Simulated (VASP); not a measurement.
# ScF3 (R32) in VASP: single point with r2SCAN

Aim: the single point of ScF3 with r2SCAN.

Everything below comes from runs of VASP 6.6.1. Logs are shortened: lines on timing, memory, paths and dates and some standing lists are left out, and cuts for length are marked.

### 1 The cell of the first run

The structure is trigonal, space group R32 (No. 155). The conventional cell has a = 5.714 Å, b = 5.714 Å, c = 6.993 Å, α = 90.00°, β = 90.00°, γ = 120.00°. Within 2.7 Å of Sc (site symmetry 32) lie 6 F at 2.02 Å. Within 2.7 Å of F (site symmetry 2) lie 2 Sc at 2.02 Å.

### 2 Single point, r2SCAN

The input, POSCAR:

```
ScF3
1.0
    2.8568377683      1.6493960546      2.3311475933
   -2.8568377683      1.6493960546      2.3311475933
    0.0000000000     -3.2987921091      2.3311475933
Sc F
1 3
Direct
    0.0000000000      0.0000000000      0.0000000000
    0.5000000000      0.0019302500      0.9980697500
    0.0019302500      0.9980697500      0.5000000000
    0.9980697500      0.5000000000      0.0019302500
```

The input, INCAR.step1:

```
SYSTEM = ScF3
ALGO = Normal
EDIFF = 1E-4
ENCUT = 520
GGA = PE
ISMEAR = -5
LASPH = .TRUE.
LCHARG = .FALSE.
LMAXMIX = 4
LREAL = .FALSE.
LWAVE = .TRUE.
NELM = 100
PREC = Accurate
SIGMA = 0.01
```

The input, INCAR.step2:

```
SYSTEM = ScF3
ALGO = Normal
EDIFF = 1E-6
ENCUT = 520
ISIF = 2
ISMEAR = -1
ISTART = 1
LASPH = .TRUE.
LCHARG = .FALSE.
LMAXMIX = 4
LMIXTAU = .TRUE.
LORBIT = 11
LREAL = .FALSE.
LWAVE = .FALSE.
METAGGA = R2SCAN
NELM = 100
PREC = Accurate
SIGMA = 0.01
```

The input, KPOINTS:

```
k-points
0
G
  8 8 8
  0 0 0
```

Potentials or basis: VASP PAW PBE potentials, release 64 (Sc_sv, F).

On the command line:

```sh
$ cat potpaw_PBE.64/Sc_sv/POTCAR potpaw_PBE.64/F/POTCAR > POTCAR
$ cp INCAR.step1 INCAR
$ mpirun -np 1 vasp_std > vasp.out
$ cp INCAR.step2 INCAR
$ mpirun -np 1 vasp_std > vasp.out
```

OUTCAR:

```text
SYSTEM = ScF3
   EDIFF = 1E-6
   ENCUT = 520
   ISIF = 2
   ISMEAR = -1
   ISTART = 1
   LASPH = .TRUE.
   LORBIT = 11
   LREAL = .FALSE.
   METAGGA = R2SCAN
   NELM = 100
   PREC = Accurate

 ion  position               nearest neighbor table
   1  0.000  0.000  0.000-   3 2.02   3 2.02   4 2.02   2 2.02   4 2.02   2 2.02
   2  0.500  0.002  0.998-   1 2.02   1 2.02
   3  0.002  0.998  0.500-   1 2.02   1 2.02
   4  0.998  0.500  0.002-   1 2.02   1 2.02

  LATTYP: Found a trigonal (rhomboedric) cell.
 ALAT       =     4.0393413425
 COS(alpha) =    -0.0004146526

  Lattice vectors:

 A1 = (   2.8568377683,   1.6493960546,   2.3311475933)
 A2 = (  -2.8568377683,   1.6493960546,   2.3311475933)
 A3 = (   0.0000000000,  -3.2987921091,   2.3311475933)

Analysis of symmetry for initial positions (statically):
=====================================================================
 Subroutine PRICEL returns:
 Original cell was already a primitive cell.

 Routine SETGRP: Setting up the symmetry group for a
 trigonal (rhombohedral) supercell.

 Subroutine GETGRP returns: Found  6 space group operations
 (whereof  6 operations were pure point group operations)
 out of a pool of 12 trial point group operations.

The static configuration has the point symmetry D_3 .

Analysis of symmetry for dynamics (positions and initial velocities):
=====================================================================
 Subroutine PRICEL returns:
 Original cell was already a primitive cell.

 Routine SETGRP: Setting up the symmetry group for a
 trigonal (rhombohedral) supercell.

 Subroutine GETGRP returns: Found  6 space group operations
 (whereof  6 operations were pure point group operations)
 out of a pool of 12 trial point group operations.

The dynamic configuration has the point symmetry D_3 .

 Subroutine INISYM returns: Found  6 space group operations
 (whereof  6 operations are pure point group operations),
 and found     1 'primitive' translations

----------------------------------------------------------------------------------------

                                     Primitive cell

  volume of cell :      65.9070

  direct lattice vectors                    reciprocal lattice vectors
     2.856837768  1.649396055  2.331147593     0.175018689  0.101047087  0.142991089
    -2.856837768  1.649396055  2.331147593    -0.175018689  0.101047087  0.142991089
     0.000000000 -3.298792109  2.331147593     0.000000000 -0.202094174  0.142991089

  length of vectors
     4.039341342  4.039341342  4.039341342     0.247565157  0.247565157  0.247565157

  position of ions in fractional coordinates (direct lattice)
     0.000000000  0.000000000  0.000000000
     0.500000000  0.001930250  0.998069750
     0.001930250  0.998069750  0.500000000
     0.998069750  0.500000000  0.001930250

  ion indices of the primitive-cell ions
   primitive index   ion index
                 1           1
                 2           2
                 3           3
                 4           4

----------------------------------------------------------------------------------------

 KPOINTS: k-points

Automatic generation of k-mesh.
 Grid dimensions read from file:
 generate k-points for:    8    8    8

 Generating k-lattice:

  Cartesian coordinates                     Fractional coordinates (reciprocal lattice)
     0.021877336  0.012630886  0.017873886     0.125000000 -0.000000000  0.000000000
    -0.021877336  0.012630886  0.017873886    -0.000000000  0.125000000  0.000000000
     0.000000000 -0.025261772  0.017873886     0.000000000  0.000000000  0.125000000

  Length of vectors
     0.030945645  0.030945645  0.030945645

  Shift w.r.t. Gamma in fractional coordinates (k-lattice)
     0.000000000  0.000000000  0.000000000

 Subroutine IBZKPT returns following result:
 ===========================================

 Found     65 irreducible k-points:

 Following reciprocal coordinates:
            Coordinates               Weight
  0.000000  0.000000  0.000000      1.000000
  0.125000  0.000000  0.000000      6.000000
  0.250000  0.000000  0.000000      6.000000
  0.375000  0.000000  0.000000      6.000000
  0.500000  0.000000  0.000000      3.000000
  0.125000  0.125000  0.000000      6.000000
[... 16 lines left out ...]
  0.250000  0.125000  0.125000      6.000000
  0.375000  0.125000  0.125000      6.000000
 [... further k-points ...]
   k-points           NKPTS =     65   k-points in BZ     NKDIM =     65   number of bands    NBANDS=     20
   number of dos      NEDOS =    301   number of ions     NIONS =      4
   total plane-waves  NPLWV =  27000
   dimension x,y,z NGX =    30 NGY =   30 NGZ =   30
   dimension x,y,z NGXF=    60 NGYF=   60 NGZF=   60
   ions per type =               1   3
   NGX,Y,Z   is equivalent  to a cutoff of  12.35, 12.35, 12.35 a.u.
   NGXF,Y,Z  is equivalent  to a cutoff of  24.69, 24.69, 24.69 a.u.
 SYSTEM =  ScF3
   PREC   = accura    normal or accurate (medium, high low for compatibility)
   ISTART =      1    job   : 0-new  1-cont  2-samecut
   ICHARG =      0    charge: 1-file 2-atom 10-const
   ISPIN  =      1    spin polarized calculation?
   LNONCOLLINEAR =      F non collinear calculations
   LSORBIT =      F    spin-orbit coupling
   LASPH  =      T    aspherical Exc in radial PAW
   ENCUT  =  520.0 eV  38.22 Ry    6.18 a.u.   7.51  7.51  7.51*2*pi/ulx,y,z
   NELM   =    100;   NELMIN=  2; NELMDL=  0     # of ELM steps
   EDIFF  = 0.1E-05   stopping-criterion for ELM
   LREAL  =      F    real-space projection
   EDIFFG = 0.1E-04   stopping-criterion for IOM
   NSW    =      0    number of steps for IOM
   IBRION =     -1    ionic relax: 0-MD 1-quasi-New 2-CG
   NFREE  =      0    steps in history (QN), initial steepest desc. (CG)
   ISIF   =      2    stress and relaxation
   ISYM   =      2    0-nonsym 1-usesym 2-fastsym
   POTIM  = 0.5000    time-step for ionic-motion
   TEBEG  =    0.0;   TEEND  =   0.0 temperature during run
   PSTRESS=    0.0 pullay stress
   NELECT =      32.0000    total number of electrons
   NUPDOWN=      -1.0000    fix difference up-down
   EMIN   =  10.00;   EMAX   =-10.00  energy-range for DOS
   EFERMI =   0.00;   METHOD = LEGACY
   ISMEAR =    -1;   SIGMA  =   0.01  broadening in eV -4-tet -1-fermi 0-gaus
   EFERMI_NEDOS =   21; number of points for ismear=-14 and -15
   IALGO  =     38    algorithm
   IMIX   =      4    mixing-type and parameters
     AMIX     =   0.40;   BMIX     =  1.00
     AMIX_MAG =   1.60;   BMIX_MAG =  1.00
  volume/ion in A,a.u.               =      16.48       111.19
  Fermi-wavevector in a.u.,A,eV,Ry     =   1.286711  2.431531 22.526144  1.655625
  Thomas-Fermi vector in A             =   2.418769
   LORBIT       =     11    0 simple, 1 ext, 2 COOP (PROOUT), +10 PAW based schemes
   METAGGA = R2SCAN    functional components
   LHFCALC =     F    Hartree Fock is set to
   AEXX    =    0.0000 exact exchange contribution
   IVDW    =     0    specifies the selected vdW correction
   LEPSILON=     F    determine dielectric tensor
   LRPA    =     F    only Hartree local field effects (RPA)
 non-spin polarized calculation
  energy-cutoff  :      520.00
  volume of cell :       65.91
 maximum number of plane-waves:      1800
   NGX = 15   NGY = 15   NGZ = 15

 number of electron      31.9999966 magnetization

 Free energy of the ion-electron system (eV)
  ---------------------------------------------------
  ext. energy  EPLUGINS =         0.00000000
  ---------------------------------------------------
  free energy    TOTEN  =       -37.63081595 eV

  energy without entropy =      -37.63081595  energy(sigma->0) =      -37.63081595

 E-fermi :  -3.9128     XC(G=0):  -8.5613

 val. band max:       -4.1603937737   @ k =   0.5000   0.5000   0.5000
 cond. band min:       2.8161069724   @ k =   0.0000   0.0000   0.0000
 fundamental gap:      6.9765007462
 Fermi energy:        -3.9127549721

 k-point     1 :       0.0000    0.0000    0.0000
  band No.  band energies     occupation
      1     -51.8451      2.00000
      2     -29.5260      2.00000
      3     -29.5259      2.00000
      4     -29.5259      2.00000
      5     -25.3189      2.00000
      6     -25.0708      2.00000
[... 12 lines left out ...]
     19       2.8170      0.00000
     20       4.3712      0.00000

 k-point     2 :       0.1250    0.0000    0.0000
  band No.  band energies     occupation
      1     -51.8445      2.00000
      2     -29.6033      2.00000
      3     -29.5253      2.00000
      4     -29.5252      2.00000
      5     -25.2792      2.00000
      6     -25.0704      2.00000
[... 12 lines left out ...]
     19       2.9390      0.00000
     20       4.3675      0.00000

 k-point     3 :       0.2500    0.0000    0.0000
  band No.  band energies     occupation
      1     -51.8428      2.00000
      2     -29.7756      2.00000
      3     -29.5240      2.00000
      4     -29.5239      2.00000
      5     -25.2458      2.00000
      6     -25.0686      2.00000
[... 12 lines left out ...]
     19       3.2331      0.00000
     20       4.3764      0.00000

 k-point     4 :       0.3750    0.0000    0.0000
  band No.  band energies     occupation
      1     -51.8412      2.00000
      2     -29.9310      2.00000
      3     -29.5226      2.00000
      4     -29.5225      2.00000
      5     -25.2340      2.00000
      6     -25.0669      2.00000
[... 12 lines left out ...]
     19       3.5279      0.00000
     20       4.3851      0.00000

 k-point     5 :       0.5000    0.0000    0.0000
  band No.  band energies     occupation
      1     -51.8405      2.00000
      2     -29.9914      2.00000
      3     -29.5220      2.00000
      4     -29.5219      2.00000
      5     -25.2313      2.00000
      6     -25.0663      2.00000
[... 12 lines left out ...]
     19       3.6506      0.00000
     20       4.3886      0.00000

 k-point     6 :       0.1250    0.1250    0.0000
  band No.  band energies     occupation
      1     -51.8438      2.00000
      2     -29.6043      2.00000
      3     -29.6012      2.00000
      4     -29.5247      2.00000
      5     -25.2317      2.00000
      6     -25.0070      2.00000
[... 12 lines left out ...]
     19       3.0541      0.00000
     20       4.4836      0.00000

 k-point     7 :       0.2500    0.1250    0.0000
  band No.  band energies     occupation
      1     -51.8421      2.00000
      2     -29.7749      2.00000
      3     -29.6013      2.00000
      4     -29.5234      2.00000
      5     -25.1960      2.00000
      6     -24.9828      2.00000
[... 12 lines left out ...]
     19       3.3354      0.00000
     20       4.5457      0.00000
[... 277 lines left out ...]
 k-point    20 :      -0.3750    0.3750    0.0000
  band No.  band energies     occupation
      1     -51.8372      2.00000
      2     -29.9278      2.00000
      3     -29.9261      2.00000
      4     -29.5192      2.00000
      5     -25.1478      2.00000
      6     -24.3992      2.00000
[... 12 lines left out ...]
     19       4.0919      0.00000
     20       4.9699      0.00000

 k-point    21 :       0.5000    0.5000    0.0000
  band No.  band energies     occupation
      1     -51.8358      2.00000
      2     -29.9866      2.00000
      3     -29.9863      2.00000
      4     -29.5181      2.00000
      5     -25.1435      2.00000
      6     -24.2639      2.00000
[... 12 lines left out ...]
     19       4.2907      0.00000
     20       5.0539      0.00000

 k-point    22 :       0.1250    0.1250    0.1250
  band No.  band energies     occupation
      1     -51.8431      2.00000
      2     -29.6040      2.00000
      3     -29.6034      2.00000
      4     -29.5991      2.00000
      5     -25.1566      2.00000
      6     -24.9465      2.00000
[... 12 lines left out ...]
     19       3.0715      0.00000
     20       4.7789      0.00000

 k-point    23 :       0.2500    0.1250    0.1250
  band No.  band energies     occupation
      1     -51.8415      2.00000
      2     -29.7743      2.00000
      3     -29.6023      2.00000
      4     -29.5991      2.00000
      5     -25.0991      2.00000
      6     -24.9440      2.00000
[... 12 lines left out ...]
     19       3.3478      0.00000
     20       4.7871      0.00000

 k-point    24 :       0.3750    0.1250    0.1250
  band No.  band energies     occupation
      1     -51.8398      2.00000
      2     -29.9296      2.00000
      3     -29.6008      2.00000
      4     -29.5977      2.00000
      5     -25.0852      2.00000
      6     -24.9423      2.00000
[... 12 lines left out ...]
     19       3.6326      0.00000
     20       4.7946      0.00000

 [... further k-points ...]

------------------------ aborting loop because EDIFF is reached ----------------------------------------

  FORCE on cell =-STRESS in cart. coord.  units (eV):
  Direction    XX          YY          ZZ          XY          YZ          ZX
  --------------------------------------------------------------------------------------
  -------------------------------------------------------------------------------------
  Total        0.0594742      0.0594742      0.0702647     -0.0000000      0.0000000      0.0000000
  in kB        1.4457972      1.4457972      1.7081104     -0.0000000      0.0000000      0.0000000
  external PRESSURE =       1.5332349 kB  Pullay stress =       0.0000000 kB

 VOLUME and BASIS-vectors are now :
 -----------------------------------------------------------------------------
  energy-cutoff  :      520.00
  volume of cell :       65.91
      direct lattice vectors                 reciprocal lattice vectors
     2.856837768  1.649396055  2.331147593     0.175018689  0.101047087  0.142991089
    -2.856837768  1.649396055  2.331147593    -0.175018689  0.101047087  0.142991089
     0.000000000 -3.298792109  2.331147593     0.000000000 -0.202094174  0.142991089

 POSITION                                       TOTAL-FORCE (eV/Angst)
 -----------------------------------------------------------------------------------
      0.00000      0.00000      0.00000         0.000000     -0.000000      0.000000
      1.42290     -2.46454      3.49672         0.006463     -0.011194      0.000000
     -2.84581      0.00000      3.49672        -0.012926     -0.000000     -0.000000
      1.42290      2.46454      3.49672         0.006463      0.011194      0.000000
 -----------------------------------------------------------------------------------
    total drift:                                0.000000      0.000000     -0.000000

  FREE ENERGIE OF THE ION-ELECTRON SYSTEM (eV)
  ---------------------------------------------------
  free  energy   TOTEN  =       -37.6308159543 eV

  energy  without entropy=      -37.6308159543  energy(sigma->0) =      -37.63081595

 total charge

# of ion       s       p       d       tot
------------------------------------------
    1        2.179   6.242   0.880   9.300
    2        1.740   4.419   0.000   6.160
    3        1.740   4.419   0.000   6.160
    4        1.740   4.419   0.000   6.160
--------------------------------------------------
tot          7.400  19.499   0.880  27.779
```

It took 3.5 min on 1 thread of Intel Xeon Platinum 8375C at 2.90GHz (Ice Lake), shared host; peak memory 0.22 GiB.

What came out:

| Property | Result |
| --- | --- |
| Free energy | -37.6308 eV |
| Pressure | 0.2 GPa |
| Largest force | 0.013 eV/Å |
| Band gap on the k mesh | 6.98 eV (least direct gap 7.49 eV) |
| Valence electrons inside the program's atomic spheres | Sc 9.30; F 6.16 |

Forces on the atoms (eV/Å):
```
Sc   0.000  0.000  0.000
F    0.006 -0.011  0.000
F   -0.013  0.000  0.000
F    0.006  0.011  0.000
```

Caveat: the PAW data sets were made with another functional, which shifts forces and pressure a little.
